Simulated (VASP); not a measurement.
# TaO2 (P4_2/mnm) in VASP: notebook

The runs below take TaO2 through single point, with PBEsol.

All numbers are computed with VASP 6.6.1; they aren't measurements. Logs are shortened: lines on timing, memory, paths and dates and some standing lists are left out, and cuts for length are marked.

**1. The cell of the first run**

It takes space group P4_2/mnm (No. 136, tetragonal). The conventional cell has a = 5.012 Å, b = 5.012 Å, c = 2.746 Å, α = 90.00°, β = 90.00°, γ = 90.00°. Ta (site symmetry mmm) has 6 O at 1.99 to 2.07 Å within 2.6 Å. Within 2.6 Å of O (site symmetry m2m) lie 3 Ta at 1.99 to 2.07 Å.

**2. Single point, PBEsol**

File INCAR:

```
SYSTEM = TaO2
PREC     = Accurate       ! precision mode
ENCUT    = 520            ! plane-wave cutoff, eV
EDIFF    = 1E-7           ! SCF threshold, eV
ISMEAR   = 0              ! smearing method
SIGMA    = 0.1            ! smearing width, eV
LREAL    = .False.        ! projectors in reciprocal space
LASPH    = .True.         ! aspherical terms in the spheres
NELM     = 60             ! most SCF steps
ALGO     = Normal         ! electronic algorithm
ISIF     = 2              ! what is computed and relaxed
LWAVE    = .False.        ! write WAVECAR
LCHARG   = .False.        ! write CHGCAR
GGA      = PS             ! functional
NBANDS   = 32             ! bands
```

File KPOINTS:

```
Automatic mesh
0
Gamma
  2 2 2
  0 0 0
```

File POSCAR:

```
TaO2
1.0
    5.0116765652      0.0000000000      0.0000000000
    0.0000000000      5.0116765652      0.0000000000
    0.0000000000      0.0000000000      2.7464772816
Ta O
2 4
Direct
    0.0000000000      0.0000000000      0.5000000000
    0.5000000000      0.5000000000      0.0000000000
    0.7193922788      0.2806077212      0.5000000000
    0.2806077212      0.7193922788      0.5000000000
    0.2193922788      0.2193922788      0.0000000000
    0.7806077212      0.7806077212      0.0000000000
```

Potentials or basis: VASP PAW PBE potentials, release 64 (Ta_pv, O).

Run with:

```
$ cat potpaw_PBE.64/Ta_pv/POTCAR potpaw_PBE.64/O/POTCAR > POTCAR
$ mpirun -np 1 vasp_std > vasp.out
```

OUTCAR:

```text
SYSTEM = TaO2
   PREC = Accurate
   ENCUT = 520
   EDIFF = 1E-7
   ISMEAR = 0
   LREAL = .False.
   LASPH = .True.
   NELM = 60
   ISIF = 2
   GGA = PS

 ion  position               nearest neighbor table
   1  0.000  0.000  0.500-   3 1.99   4 1.99   5 2.07   6 2.07   5 2.07   6 2.07
   2  0.500  0.500  0.000-   5 1.99   6 1.99   3 2.07   4 2.07   3 2.07   4 2.07
   3  0.719  0.281  0.500-   1 1.99   2 2.07   2 2.07
   4  0.281  0.719  0.500-   1 1.99   2 2.07   2 2.07
   5  0.219  0.219  0.000-   2 1.99   1 2.07   1 2.07
   6  0.781  0.781  0.000-   2 1.99   1 2.07   1 2.07

  LATTYP: Found a simple tetragonal cell.
 ALAT       =     5.0116765652
 C/A-ratio  =     0.5480156682

  Lattice vectors:

 A1 = (   5.0116765652,   0.0000000000,   0.0000000000)
 A2 = (   0.0000000000,   5.0116765652,   0.0000000000)
 A3 = (   0.0000000000,   0.0000000000,   2.7464772816)

Analysis of symmetry for initial positions (statically):
=====================================================================
 Subroutine PRICEL returns:
 Original cell was already a primitive cell.

 Routine SETGRP: Setting up the symmetry group for a
 simple tetragonal supercell.

 Subroutine GETGRP returns: Found 16 space group operations
 (whereof  8 operations were pure point group operations)
 out of a pool of 16 trial point group operations.

The static configuration has the point symmetry D_2h.
 The point group associated with its full space group is D_4h.

Analysis of symmetry for dynamics (positions and initial velocities):
=====================================================================
 Subroutine PRICEL returns:
 Original cell was already a primitive cell.

 Routine SETGRP: Setting up the symmetry group for a
 simple tetragonal supercell.

 Subroutine GETGRP returns: Found 16 space group operations
 (whereof  8 operations were pure point group operations)
 out of a pool of 16 trial point group operations.

The dynamic configuration has the point symmetry D_2h.
 The point group associated with its full space group is D_4h.

 Subroutine INISYM returns: Found 16 space group operations
 (whereof  8 operations are pure point group operations),
 and found     1 'primitive' translations

----------------------------------------------------------------------------------------

                                     Primitive cell

  volume of cell :      68.9830

  direct lattice vectors                    reciprocal lattice vectors
     5.011676565  0.000000000  0.000000000     0.199534026  0.000000000  0.000000000
     0.000000000  5.011676565  0.000000000     0.000000000  0.199534026  0.000000000
     0.000000000  0.000000000  2.746477282     0.000000000  0.000000000  0.364102775

  length of vectors
     5.011676565  5.011676565  2.746477282     0.199534026  0.199534026  0.364102775

  position of ions in fractional coordinates (direct lattice)
     0.000000000  0.000000000  0.500000000
     0.500000000  0.500000000  0.000000000
     0.719392279  0.280607721  0.500000000
     0.280607721  0.719392279  0.500000000
     0.219392279  0.219392279  0.000000000
     0.780607721  0.780607721  0.000000000

  ion indices of the primitive-cell ions
   primitive index   ion index
                 1           1
                 2           2
                 3           3
                 4           4
                 5           5
                 6           6

----------------------------------------------------------------------------------------

 KPOINTS: Automatic mesh

Automatic generation of k-mesh.
 Grid dimensions read from file:
 generate k-points for:    2    2    2

 Generating k-lattice:

  Cartesian coordinates                     Fractional coordinates (reciprocal lattice)
     0.099767013  0.000000000  0.000000000     0.500000000  0.000000000  0.000000000
     0.000000000  0.099767013  0.000000000     0.000000000  0.500000000  0.000000000
     0.000000000  0.000000000  0.182051388     0.000000000  0.000000000  0.500000000

  Length of vectors
     0.099767013  0.099767013  0.182051388

  Shift w.r.t. Gamma in fractional coordinates (k-lattice)
     0.000000000  0.000000000  0.000000000

 Subroutine IBZKPT returns following result:
 ===========================================

 Found      6 irreducible k-points:

 Following reciprocal coordinates:
            Coordinates               Weight
  0.000000  0.000000  0.000000      1.000000
  0.500000  0.000000  0.000000      2.000000
  0.500000  0.500000  0.000000      1.000000
  0.000000  0.000000  0.500000      1.000000
  0.500000  0.000000  0.500000      2.000000
  0.500000  0.500000  0.500000      1.000000
   k-points           NKPTS =      6   k-points in BZ     NKDIM =      6   number of bands    NBANDS=     32
   number of dos      NEDOS =    301   number of ions     NIONS =      6
   total plane-waves  NPLWV =  32000
   dimension x,y,z NGX =    40 NGY =   40 NGZ =   20
   dimension x,y,z NGXF=    80 NGYF=   80 NGZF=   40
   ions per type =               2   4
   NGX,Y,Z   is equivalent  to a cutoff of  13.27, 13.27, 12.11 a.u.
   NGXF,Y,Z  is equivalent  to a cutoff of  26.54, 26.54, 24.21 a.u.
 SYSTEM =  TaO2
   PREC   = accura    normal or accurate (medium, high low for compatibility)
   ISTART =      0    job   : 0-new  1-cont  2-samecut
   ICHARG =      2    charge: 1-file 2-atom 10-const
   ISPIN  =      1    spin polarized calculation?
   LNONCOLLINEAR =      F non collinear calculations
   LSORBIT =      F    spin-orbit coupling
   LASPH  =      T    aspherical Exc in radial PAW
   ENCUT  =  520.0 eV  38.22 Ry    6.18 a.u.   9.32  9.32  5.11*2*pi/ulx,y,z
   NELM   =     60;   NELMIN=  2; NELMDL= -5     # of ELM steps
   EDIFF  = 0.1E-06   stopping-criterion for ELM
   LREAL  =      F    real-space projection
   EDIFFG = 0.1E-05   stopping-criterion for IOM
   NSW    =      0    number of steps for IOM
   IBRION =     -1    ionic relax: 0-MD 1-quasi-New 2-CG
   NFREE  =      0    steps in history (QN), initial steepest desc. (CG)
   ISIF   =      2    stress and relaxation
   ISYM   =      2    0-nonsym 1-usesym 2-fastsym
   POTIM  = 0.5000    time-step for ionic-motion
   TEBEG  =    0.0;   TEEND  =   0.0 temperature during run
   PSTRESS=    0.0 pullay stress
   NELECT =      46.0000    total number of electrons
   NUPDOWN=      -1.0000    fix difference up-down
   EMIN   =  10.00;   EMAX   =-10.00  energy-range for DOS
   EFERMI =   0.00;   METHOD = LEGACY
   ISMEAR =     0;   SIGMA  =   0.10  broadening in eV -4-tet -1-fermi 0-gaus
   EFERMI_NEDOS =   21; number of points for ismear=-14 and -15
   IALGO  =     38    algorithm
   IMIX   =      4    mixing-type and parameters
     AMIX     =   0.40;   BMIX     =  1.00
     AMIX_MAG =   1.60;   BMIX_MAG =  1.00
  volume/ion in A,a.u.               =      11.50        77.59
  Fermi-wavevector in a.u.,A,eV,Ry     =   1.430255  2.702790 27.832469  2.045629
  Thomas-Fermi vector in A             =   2.550120
   LORBIT       =      0    0 simple, 1 ext, 2 COOP (PROOUT), +10 PAW based schemes
   GGA     = PS    functional components
   LHFCALC =     F    Hartree Fock is set to
   AEXX    =    0.0000 exact exchange contribution
   IVDW    =     0    specifies the selected vdW correction
   LEPSILON=     F    determine dielectric tensor
   LRPA    =     F    only Hartree local field effects (RPA)
 non-spin polarized calculation
 Gauss-broadening in eV      SIGMA  =   0.10
  energy-cutoff  :      520.00
  volume of cell :       68.98
 maximum number of plane-waves:      1880
 NGX is ok and might be reduce to    40
   NGX = 19   NGY = 19   NGZ = 11

 number of electron      46.0000013 magnetization

 Free energy of the ion-electron system (eV)
  ---------------------------------------------------
  ext. energy  EPLUGINS =         0.00000000
  ---------------------------------------------------
  free energy    TOTEN  =       -62.54972229 eV

  energy without entropy =      -62.54966085  energy(sigma->0) =      -62.54969157

 E-fermi :   4.5648     XC(G=0): -11.7657

 val. band max:        4.3036288946   @ k =   0.5000   0.0000   0.0000
 cond. band min:       4.8260272524   @ k =   0.5000   0.0000   0.5000
 fundamental gap:      0.5223983578
 Fermi energy:         4.5648280787

 k-point     1 :       0.0000    0.0000    0.0000
  band No.  band energies     occupation
      1     -30.9845      2.00000
      2     -30.9845      2.00000
      3     -30.5346      2.00000
      4     -30.5346      2.00000
      5     -29.9435      2.00000
      6     -29.9174      2.00000
[... 24 lines left out ...]
     31      11.9084      0.00000
     32      11.9084      0.00000

 k-point     2 :       0.5000    0.0000    0.0000
  band No.  band energies     occupation
      1     -30.9657      2.00000
      2     -30.9657      2.00000
      3     -30.5579      2.00000
      4     -30.5579      2.00000
      5     -29.9304      2.00000
      6     -29.9304      2.00000
[... 24 lines left out ...]
     31      11.1040      0.00000
     32      11.1040      0.00000

 k-point     3 :       0.5000    0.5000    0.0000
  band No.  band energies     occupation
      1     -30.9905      2.00000
      2     -30.9905      2.00000
      3     -30.5315      2.00000
      4     -30.5315      2.00000
      5     -29.9304      2.00000
      6     -29.9304      2.00000
[... 24 lines left out ...]
     31      11.8708      0.00000
     32      11.8708      0.00000

 k-point     4 :       0.0000    0.0000    0.5000
  band No.  band energies     occupation
      1     -31.1924      2.00000
      2     -31.1924      2.00000
      3     -30.8327      2.00000
      4     -30.8327      2.00000
      5     -30.3002      2.00000
      6     -30.3002      2.00000
[... 24 lines left out ...]
     31      12.2685      0.00000
     32      12.2685      0.00000

 k-point     5 :       0.5000    0.0000    0.5000
  band No.  band energies     occupation
      1     -31.2017      2.00000
      2     -31.2017      2.00000
      3     -30.8230      2.00000
      4     -30.8230      2.00000
      5     -30.3000      2.00000
      6     -30.3000      2.00000
[... 24 lines left out ...]
     31      14.1436      0.00000
     32      14.1436      0.00000

 k-point     6 :       0.5000    0.5000    0.5000
  band No.  band energies     occupation
      1     -31.1919      2.00000
      2     -31.1919      2.00000
      3     -30.8338      2.00000
      4     -30.8338      2.00000
      5     -30.3011      2.00000
      6     -30.3011      2.00000
[... 24 lines left out ...]
     31      12.6238      0.00000
     32      12.6238      0.00000

------------------------ aborting loop because EDIFF is reached ----------------------------------------

  FORCE on cell =-STRESS in cart. coord.  units (eV):
  Direction    XX          YY          ZZ          XY          YZ          ZX
  --------------------------------------------------------------------------------------
  -------------------------------------------------------------------------------------
  Total        0.3535724      0.3535724      0.3902500     -0.0000000      0.0000000      0.0000000
  in kB        8.2119610      8.2119610      9.0638232     -0.0000000      0.0000000      0.0000000
  external PRESSURE =       8.4959151 kB  Pullay stress =       0.0000000 kB

 VOLUME and BASIS-vectors are now :
 -----------------------------------------------------------------------------
  energy-cutoff  :      520.00
  volume of cell :       68.98
      direct lattice vectors                 reciprocal lattice vectors
     5.011676565  0.000000000  0.000000000     0.199534026  0.000000000  0.000000000
     0.000000000  5.011676565  0.000000000     0.000000000  0.199534026  0.000000000
     0.000000000  0.000000000  2.746477282     0.000000000  0.000000000  0.364102775

 POSITION                                       TOTAL-FORCE (eV/Angst)
 -----------------------------------------------------------------------------------
      0.00000      0.00000      1.37324         0.000000      0.000000      0.000000
      2.50584      2.50584      0.00000         0.000000      0.000000      0.000000
      3.60536      1.40632      1.37324         0.001266     -0.001266      0.000000
      1.40632      3.60536      1.37324        -0.001266      0.001266     -0.000000
      1.09952      1.09952      0.00000         0.001266      0.001266     -0.000000
      3.91215      3.91215      0.00000        -0.001266     -0.001266      0.000000
 -----------------------------------------------------------------------------------
    total drift:                               -0.000000      0.000000      0.000000

  FREE ENERGIE OF THE ION-ELECTRON SYSTEM (eV)
  ---------------------------------------------------
  free  energy   TOTEN  =       -62.5497222859 eV

  energy  without entropy=      -62.5496608461  energy(sigma->0) =      -62.54969157
```

It took 18 s on 1 thread of Intel Xeon 8259CL, shared host; peak memory 0.18 GiB.

Results:

| Property | Result |
| --- | --- |
| Free energy | -62.5497 eV |
| Pressure | 0.8 GPa |
| Band gap on the k mesh | zero (bands 23 and 24 overlap by 3.08 eV) |

Stress tensor (GPa, compression positive):
```
0.82 0.00 0.00
0.00 0.82 0.00
0.00 0.00 0.91
```

Caveat: the k points lie up to 1.14 Å⁻¹ apart, too coarse for converged energies and pressures of a metal; the PAW data sets were made with another functional, which shifts forces and pressure a little; spin-orbit coupling is left out, which moves the levels of the heavy elements.

**3. Single point, PBEsol**

This run uses another cell than the first one, of 11.65 Å³/atom.

File INCAR:

```
PREC = Accurate
ENCUT = 520
EDIFF = 1E-7
ISMEAR = 0
SIGMA = 0.1
LREAL = F
LASPH = T
NELM = 100
ALGO = Normal
ISIF = 2
LWAVE = F
LCHARG = F
GGA = PS
NBANDS = 32
```

File KPOINTS:

```
regular mesh
0
Gamma
  2 2 4
```

File POSCAR:

```
TaO2
1.0
    4.9038966411      0.0000000000      0.0000000000
    0.0000000000      4.9038966411      0.0000000000
    0.0000000000      0.0000000000      2.9070747304
Ta O
2 4
Direct
    0.0000000000      0.0000000000      0.5000000000
    0.5000000000      0.5000000000      0.0000000000
    0.7098747298      0.2901252702      0.5000000000
    0.2901252702      0.7098747298      0.5000000000
    0.2098747298      0.2098747298      0.0000000000
    0.7901252702      0.7901252702      0.0000000000
```

Potentials or basis: VASP PAW PBE potentials, release 64 (Ta_pv, O).

Run with:

```
$ cat potpaw_PBE.64/Ta_pv/POTCAR potpaw_PBE.64/O/POTCAR > POTCAR
$ mpirun -np 1 vasp_std > vasp.out
```

Wall time 21 s (1 thread of Intel Xeon 8259CL, shared host); peak memory 0.18 GiB.

The run converged. Its results:

```yaml
Free_energy: -61.7682 eV
Pressure: 0.8 GPa
Largest_force: 0.006 eV/Å
Band_gap_on_the_k_mesh: zero (bands 23 and 24 overlap by 2.61 eV)
```

Forces on the atoms (eV/Å):
```
Ta   0.000  0.000  0.000
Ta   0.000  0.000  0.000
O    0.004 -0.004  0.000
O   -0.004  0.004  0.000
O    0.004  0.004  0.000
O   -0.004 -0.004  0.000
```

Stress tensor (GPa, compression positive):
```
0.69 0.00 0.00
0.00 0.69 0.00
0.00 0.00 0.90
```

Levels at points of the mesh, in eV from the Fermi level:
```csv
k point,band 20,band 21,band 22,band 23,band 24,band 25,band 26,band 27,band 28,band 29
"(0.00, 0.00, 0.00)",-4.55,-4.40,-3.80,-1.93,-1.52,0.07,1.08,1.08,2.29,3.66
"(0.50, 0.00, 0.00)",-5.15,-4.52,-4.52,-0.94,-0.94,1.84,1.84,1.87,1.87,4.43
"(0.50, 0.50, 0.00)",-5.23,-4.76,-4.76,-1.76,-1.76,1.14,1.14,2.22,2.22,4.15
"(0.00, 0.00, 0.50)",-6.10,-5.03,-5.03,0.84,0.84,1.06,1.06,3.29,3.29,5.01
"(0.50, 0.00, 0.50)",-5.70,-4.88,-4.88,-0.95,-0.95,1.80,1.80,3.34,3.34,4.59
"(0.50, 0.50, 0.50)",-5.22,-4.45,-4.45,0.37,0.37,0.54,0.54,3.38,3.38,5.78
```

Caveat: the k points lie up to 0.64 Å⁻¹ apart, too coarse for converged energies and pressures of a metal; the PAW data sets were made with another functional, which shifts forces and pressure a little; spin-orbit coupling is left out, which moves the levels of the heavy elements.
